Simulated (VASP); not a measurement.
# RbBH4 (C222) in VASP: further runs

One crystal, RbBH4, is run at these levels: LDA; tasks: single point.

All numbers are computed with VASP 6.6.1; they aren't measurements. Logs are shortened: lines on timing, memory, paths and dates and some standing lists are left out, and cuts for length are marked.

### 1 The crystal as given

Symmetry: C222, No. 21, orthorhombic system. The conventional cell has a = 5.843 Å, b = 6.108 Å, c = 3.910 Å, α = 90.00°, β = 90.00°, γ = 90.00°. Rb (site symmetry 222) has 8 H at 2.65 to 2.75 Å as nearest neighbours. Around B (site symmetry 222) lie 4 H at 1.22 Å. H (site symmetry 1) is surrounded by 1 B at 1.22 Å.

### 2 Single point, LDA

INCAR reads:

```
SYSTEM = RbBH4
PREC = Accurate
ENCUT = 520
EDIFF = 1E-6
ISMEAR = 0
SIGMA = 0.01
LREAL = .False.
LASPH = .True.
NELM = 100
ALGO = Normal
ISIF = 2
LWAVE = .False.
LCHARG = .False.
NBANDS = 17
```

KPOINTS reads:

```
Automatic mesh
0
Gamma
  5 5 5
  0 0 0
```

POSCAR reads:

```
RbBH4
1.0
    2.9213264459     -3.0542407396      0.0000000000
    2.9213264459      3.0542407396      0.0000000000
    0.0000000000      0.0000000000      3.9098000000
Rb B H
1 1 4
Direct
    0.0000000000      0.0000000000      0.0000000000
    0.5000000000      0.5000000000      0.5000000000
    0.7373434391      0.5033074131      0.6796827371
    0.2626565609      0.4966925869      0.6796827371
    0.4966925869      0.2626565609      0.3203172629
    0.5033074131      0.7373434391      0.3203172629
```

Potentials or basis: VASP PAW LDA potentials, release 64 (Rb_sv, B, H).

On the command line:

```console
$ cat potpaw_LDA.64/Rb_sv/POTCAR potpaw_LDA.64/B/POTCAR potpaw_LDA.64/H/POTCAR > POTCAR
$ mpirun -np 1 vasp_std > vasp.out
```

OUTCAR:

```text
SYSTEM = RbBH4
   PREC = Accurate
   ENCUT = 520
   EDIFF = 1E-6
   ISMEAR = 0
   LREAL = .False.
   LASPH = .True.
   NELM = 100
   ISIF = 2

 ion  position               nearest neighbor table
   1  0.000  0.000  0.000-   3 2.65   4 2.65   5 2.65   6 2.65   6 2.75   3 2.75   4 2.75   5 2.75
                             2 3.52   2 3.52   2 3.52   2 3.52   2 3.63   2 3.63   2 3.63   2 3.63
   2  0.500  0.500  0.500-   3 1.22   4 1.22   5 1.22   6 1.22   1 3.52   1 3.52   1 3.52   1 3.52
                             1 3.63   1 3.63   1 3.63   1 3.63
   3  0.737  0.503  0.680-   2 1.22   1 2.65   1 2.75
   4  0.263  0.497  0.680-   2 1.22   1 2.65   1 2.75
   5  0.497  0.263  0.320-   2 1.22   1 2.65   1 2.75
   6  0.503  0.737  0.320-   2 1.22   1 2.65   1 2.75

  LATTYP: Found a base centered orthorhombic cell.
 ALAT       =     5.8426528918
 B/A-ratio  =     1.0454979257
 C/A-ratio  =     0.6691823171

  Lattice vectors:

 A1 = (   2.9213264459,  -3.0542407396,   0.0000000000)
 A2 = (   2.9213264459,   3.0542407396,   0.0000000000)
 A3 = (   0.0000000000,   0.0000000000,   3.9098000000)

Analysis of symmetry for initial positions (statically):
=====================================================================
 Subroutine PRICEL returns:
 Original cell was already a primitive cell.

 Routine SETGRP: Setting up the symmetry group for a
 base centered orthorhombic supercell.

 Subroutine GETGRP returns: Found  4 space group operations
 (whereof  4 operations were pure point group operations)
 out of a pool of  8 trial point group operations.

The static configuration has the point symmetry D_2 .

Analysis of symmetry for dynamics (positions and initial velocities):
=====================================================================
 Subroutine PRICEL returns:
 Original cell was already a primitive cell.

 Routine SETGRP: Setting up the symmetry group for a
 base centered orthorhombic supercell.

 Subroutine GETGRP returns: Found  4 space group operations
 (whereof  4 operations were pure point group operations)
 out of a pool of  8 trial point group operations.

The dynamic configuration has the point symmetry D_2 .

 Subroutine INISYM returns: Found  4 space group operations
 (whereof  4 operations are pure point group operations),
 and found     1 'primitive' translations

----------------------------------------------------------------------------------------

                                     Primitive cell

  volume of cell :      69.7699

  direct lattice vectors                    reciprocal lattice vectors
     2.921326446 -3.054240740  0.000000000     0.171155127 -0.163706807  0.000000000
     2.921326446  3.054240740  0.000000000     0.171155127  0.163706807  0.000000000
     0.000000000  0.000000000  3.909800000     0.000000000  0.000000000  0.255767558

  length of vectors
     4.226409197  4.226409197  3.909800000     0.236841712  0.236841712  0.255767558

  position of ions in fractional coordinates (direct lattice)
     0.000000000  0.000000000  0.000000000
     0.500000000  0.500000000  0.500000000
     0.737343439  0.503307413  0.679682737
     0.262656561  0.496692587  0.679682737
     0.496692587  0.262656561  0.320317263
     0.503307413  0.737343439  0.320317263

  ion indices of the primitive-cell ions
   primitive index   ion index
                 1           1
                 2           2
                 3           3
                 4           4
                 5           5
                 6           6

----------------------------------------------------------------------------------------

 KPOINTS: Automatic mesh

Automatic generation of k-mesh.
 Grid dimensions read from file:
 generate k-points for:    5    5    5

 Generating k-lattice:

  Cartesian coordinates                     Fractional coordinates (reciprocal lattice)
     0.034231025 -0.032741361  0.000000000     0.200000000  0.000000000  0.000000000
     0.034231025  0.032741361  0.000000000     0.000000000  0.200000000  0.000000000
     0.000000000  0.000000000  0.051153512     0.000000000  0.000000000  0.200000000

  Length of vectors
     0.047368342  0.047368342  0.051153512

  Shift w.r.t. Gamma in fractional coordinates (k-lattice)
     0.000000000  0.000000000  0.000000000

 Subroutine IBZKPT returns following result:
 ===========================================

 Found     27 irreducible k-points:

 Following reciprocal coordinates:
            Coordinates               Weight
  0.000000  0.000000  0.000000      1.000000
  0.200000 -0.000000  0.000000      4.000000
  0.400000 -0.000000  0.000000      4.000000
  0.200000  0.200000  0.000000      2.000000
  0.400000  0.200000  0.000000      4.000000
 -0.400000  0.200000  0.000000      4.000000
[... 16 lines left out ...]
  0.400000  0.200000  0.400000      8.000000
 -0.400000  0.200000  0.400000      8.000000
 [... further k-points ...]
   k-points           NKPTS =     27   k-points in BZ     NKDIM =     27   number of bands    NBANDS=     17
   number of dos      NEDOS =    301   number of ions     NIONS =      6
   total plane-waves  NPLWV =  30720
   dimension x,y,z NGX =    32 NGY =   32 NGZ =   30
   dimension x,y,z NGXF=    64 NGYF=   64 NGZF=   60
   ions per type =               1   1   4
   NGX,Y,Z   is equivalent  to a cutoff of  12.59, 12.59, 12.76 a.u.
   NGXF,Y,Z  is equivalent  to a cutoff of  25.17, 25.17, 25.51 a.u.
 SYSTEM =  RbBH4
   PREC   = accura    normal or accurate (medium, high low for compatibility)
   ISTART =      0    job   : 0-new  1-cont  2-samecut
   ICHARG =      2    charge: 1-file 2-atom 10-const
   ISPIN  =      1    spin polarized calculation?
   LNONCOLLINEAR =      F non collinear calculations
   LSORBIT =      F    spin-orbit coupling
   LASPH  =      T    aspherical Exc in radial PAW
   ENCUT  =  520.0 eV  38.22 Ry    6.18 a.u.   7.86  7.86  7.27*2*pi/ulx,y,z
   NELM   =    100;   NELMIN=  2; NELMDL= -5     # of ELM steps
   EDIFF  = 0.1E-05   stopping-criterion for ELM
   LREAL  =      F    real-space projection
   EDIFFG = 0.1E-04   stopping-criterion for IOM
   NSW    =      0    number of steps for IOM
   IBRION =     -1    ionic relax: 0-MD 1-quasi-New 2-CG
   NFREE  =      0    steps in history (QN), initial steepest desc. (CG)
   ISIF   =      2    stress and relaxation
   ISYM   =      2    0-nonsym 1-usesym 2-fastsym
   POTIM  = 0.5000    time-step for ionic-motion
   TEBEG  =    0.0;   TEEND  =   0.0 temperature during run
   PSTRESS=    0.0 pullay stress
   NELECT =      16.0000    total number of electrons
   NUPDOWN=      -1.0000    fix difference up-down
   EMIN   =  10.00;   EMAX   =-10.00  energy-range for DOS
   EFERMI =   0.00;   METHOD = LEGACY
   ISMEAR =     0;   SIGMA  =   0.01  broadening in eV -4-tet -1-fermi 0-gaus
   EFERMI_NEDOS =   21; number of points for ismear=-14 and -15
   IALGO  =     38    algorithm
   IMIX   =      4    mixing-type and parameters
     AMIX     =   0.40;   BMIX     =  1.00
     AMIX_MAG =   1.60;   BMIX_MAG =  1.00
  volume/ion in A,a.u.               =      11.63        78.47
  Fermi-wavevector in a.u.,A,eV,Ry     =   1.002056  1.893612 13.661843  1.004117
  Thomas-Fermi vector in A             =   2.134519
   LORBIT       =      0    0 simple, 1 ext, 2 COOP (PROOUT), +10 PAW based schemes
   GGA     = CA    functional components
   LHFCALC =     F    Hartree Fock is set to
   AEXX    =    0.0000 exact exchange contribution
   IVDW    =     0    specifies the selected vdW correction
   LEPSILON=     F    determine dielectric tensor
   LRPA    =     F    only Hartree local field effects (RPA)
 non-spin polarized calculation
 Gauss-broadening in eV      SIGMA  =   0.01
  energy-cutoff  :      520.00
  volume of cell :       69.77
 maximum number of plane-waves:      1891
   NGX = 15   NGY = 15   NGZ = 15

 number of electron      15.9999999 magnetization

 Free energy of the ion-electron system (eV)
  ---------------------------------------------------
  ext. energy  EPLUGINS =         0.00000000
  ---------------------------------------------------
  free energy    TOTEN  =       -24.44688818 eV

  energy without entropy =      -24.44688818  energy(sigma->0) =      -24.44688818

 E-fermi :  -2.0357     XC(G=0):  -8.5101

 val. band max:       -2.1085071935   @ k =  -0.4000   0.4000   0.0000
 cond. band min:       2.9955473916   @ k =   0.0000   0.0000   0.2000
 fundamental gap:      5.1040545851
 Fermi energy:        -2.0356628147

 k-point     1 :       0.0000    0.0000    0.0000
  band No.  band energies     occupation
      1     -26.7036      2.00000
      2     -10.8153      2.00000
      3     -10.7907      2.00000
      4     -10.7246      2.00000
      5      -8.8536      2.00000
      6      -2.8633      2.00000
[... 9 lines left out ...]
     16      10.6140      0.00000
     17      11.6056      0.00000

 k-point     2 :       0.2000   -0.0000    0.0000
  band No.  band energies     occupation
      1     -26.6975      2.00000
      2     -11.0493      2.00000
      3     -10.7831      2.00000
      4     -10.7067      2.00000
      5      -8.5072      2.00000
      6      -3.4001      2.00000
[... 9 lines left out ...]
     16      10.3300      0.00000
     17      10.8087      0.00000

 k-point     3 :       0.4000   -0.0000    0.0000
  band No.  band energies     occupation
      1     -26.6875      2.00000
      2     -11.3588      2.00000
      3     -10.7528      2.00000
      4     -10.6799      2.00000
      5      -7.9494      2.00000
      6      -4.2945      2.00000
[... 392 lines left out ...]
 k-point    23 :       0.4000    0.2000    0.4000
  band No.  band energies     occupation
      1     -26.6483      2.00000
      2     -11.1795      2.00000
      3     -11.0620      2.00000
      4     -10.8165      2.00000
      5      -7.8651      2.00000
      6      -3.8695      2.00000
[... 9 lines left out ...]
     16      10.3070      0.00000
     17      11.0384      0.00000

 k-point    24 :      -0.4000    0.2000    0.4000
  band No.  band energies     occupation
      1     -26.6484      2.00000
      2     -11.1884      2.00000
      3     -11.0556      2.00000
      4     -10.8117      2.00000
      5      -7.8447      2.00000
      6      -3.8712      2.00000
[... 9 lines left out ...]
     16      10.1866      0.00000
     17      11.0745      0.00000

 [... further k-points ...]

------------------------ aborting loop because EDIFF is reached ----------------------------------------

  FORCE on cell =-STRESS in cart. coord.  units (eV):
  Direction    XX          YY          ZZ          XY          YZ          ZX
  --------------------------------------------------------------------------------------
  -------------------------------------------------------------------------------------
  Total        0.2302494     -0.2304074      0.3416202      0.0000000      0.0000000      0.0000000
  in kB        5.2873876     -5.2910169      7.8448792      0.0000000      0.0000000      0.0000000
  external PRESSURE =       2.6137500 kB  Pullay stress =       0.0000000 kB

 VOLUME and BASIS-vectors are now :
 -----------------------------------------------------------------------------
  energy-cutoff  :      520.00
  volume of cell :       69.77
      direct lattice vectors                 reciprocal lattice vectors
     2.921326446 -3.054240740  0.000000000     0.171155127 -0.163706807  0.000000000
     2.921326446  3.054240740  0.000000000     0.171155127  0.163706807  0.000000000
     0.000000000  0.000000000  3.909800000     0.000000000  0.000000000  0.255767558

 POSITION                                       TOTAL-FORCE (eV/Angst)
 -----------------------------------------------------------------------------------
      0.00000      0.00000      0.00000        -0.000000      0.000000      0.000000
      2.92133      0.00000      1.95490        -0.000000      0.000000      0.000000
      3.62435     -0.71480      2.65742         0.008451     -0.009388      0.007979
      2.21831      0.71480      2.65742        -0.008451      0.009388      0.007979
      2.21831     -0.71480      1.25238        -0.008451     -0.009388     -0.007979
      3.62435      0.71480      1.25238         0.008451      0.009388     -0.007979
 -----------------------------------------------------------------------------------
    total drift:                                0.000000     -0.000000     -0.000000

  FREE ENERGIE OF THE ION-ELECTRON SYSTEM (eV)
  ---------------------------------------------------
  free  energy   TOTEN  =       -24.4468881815 eV

  energy  without entropy=      -24.4468881815  energy(sigma->0) =      -24.44688818
```

It took 9.8 s on 1 thread of Intel Xeon 6975P-C (Granite Rapids), shared host; peak memory 0.17 GiB.

Results:

| Property | Result |
| --- | --- |
| Free energy | -24.4469 eV |
| Pressure | 0.3 GPa |
| Largest force | 0.015 eV/Å |
| Band gap on the k mesh | 5.10 eV, indirect (least direct gap 5.49 eV) |

Forces in eV/Å, atoms in the order of the input:
```
Rb   0.000  0.000  0.000
B    0.000  0.000  0.000
H    0.008 -0.009  0.008
H   -0.008  0.009  0.008
H   -0.008 -0.009 -0.008
H    0.008  0.009 -0.008
```

Caveat: an odd mesh through Γ misses points on the zone boundary, where band edges often lie.

### 3 Single point, LDA

This run uses another cell than the first one, of 8.98 Å³/atom, 0.772 times its volume.

INCAR reads:

```
SYSTEM = RbBH4
PREC = Accurate ; ENCUT = 520
EDIFF = 1E-6 ; ISMEAR = 0
SIGMA = 0.01 ; LREAL = .False.
LASPH = .True. ; NELM = 100
ALGO = Normal ; ISIF = 2
LWAVE = .False. ; LCHARG = .False.
GGA = CA ; NBANDS = 17
```

KPOINTS is that of step 2.

POSCAR reads:

```
RbBH4
1.0
    2.5671500000     -2.6839500000      0.0000000000
    2.5671500000      2.6839500000      0.0000000000
    0.0000000000      0.0000000000      3.9098000000
Rb B H
1 1 4
Direct
    0.0000000000      0.0000000000      0.0000000000
    0.5000000000      0.5000000000      0.5000000000
    0.7410000000      0.5010000000      0.6730000000
    0.2590000000      0.4990000000      0.6730000000
    0.4990000000      0.2590000000      0.3270000000
    0.5010000000      0.7410000000      0.3270000000
```

Potentials or basis: VASP PAW LDA potentials, release 64 (Rb_sv, B, H).

On the command line:

```console
$ cat potpaw_LDA.64/Rb_sv/POTCAR potpaw_LDA.64/B/POTCAR potpaw_LDA.64/H/POTCAR > POTCAR
$ mpirun -np 1 vasp_std > vasp.out
```

Wall time 8.8 s (1 thread of Intel Xeon 6975P-C (Granite Rapids), shared host); peak memory 0.15 GiB.

It converged, with:

* Free energy: -23.5711 eV
* Pressure: 18.4 GPa
* Largest force: 2.115 eV/Å
* Band gap on the k mesh: 5.04 eV, indirect (least direct gap 5.16 eV)

Forces on the atoms (eV/Å):
```
Rb   0.000  0.000  0.000
B    0.000  0.000  0.000
H    1.319 -1.315  1.002
H   -1.319  1.315  1.002
H   -1.319 -1.315 -1.002
H    1.319  1.315 -1.002
```

Stress tensor (GPa, compression positive):
```
21.79  0.00  0.00
 0.00 19.60  0.00
 0.00  0.00 13.66
```

Levels at points of the mesh, in eV from the valence-band top:
```csv
k point,band 4,band 5,band 6,band 7,band 8,band 9,band 10,band 11,band 12,band 13
"(0.00, 0.00, 0.00)",-8.37,-7.79,-1.57,-0.30,0.00,5.20,5.23,7.47,10.04,10.33
```

Caveat: so large a pressure means that the cell lies far from this level's equilibrium, or that cutoff or potentials fall short; an odd mesh through Γ misses points on the zone boundary, where band edges often lie; forces of over 1 eV/Å show positions far from the minimum, so gaps and moduli don't describe the material at rest. LDA gaps usually lie below the measured ones, often by a third to a half.
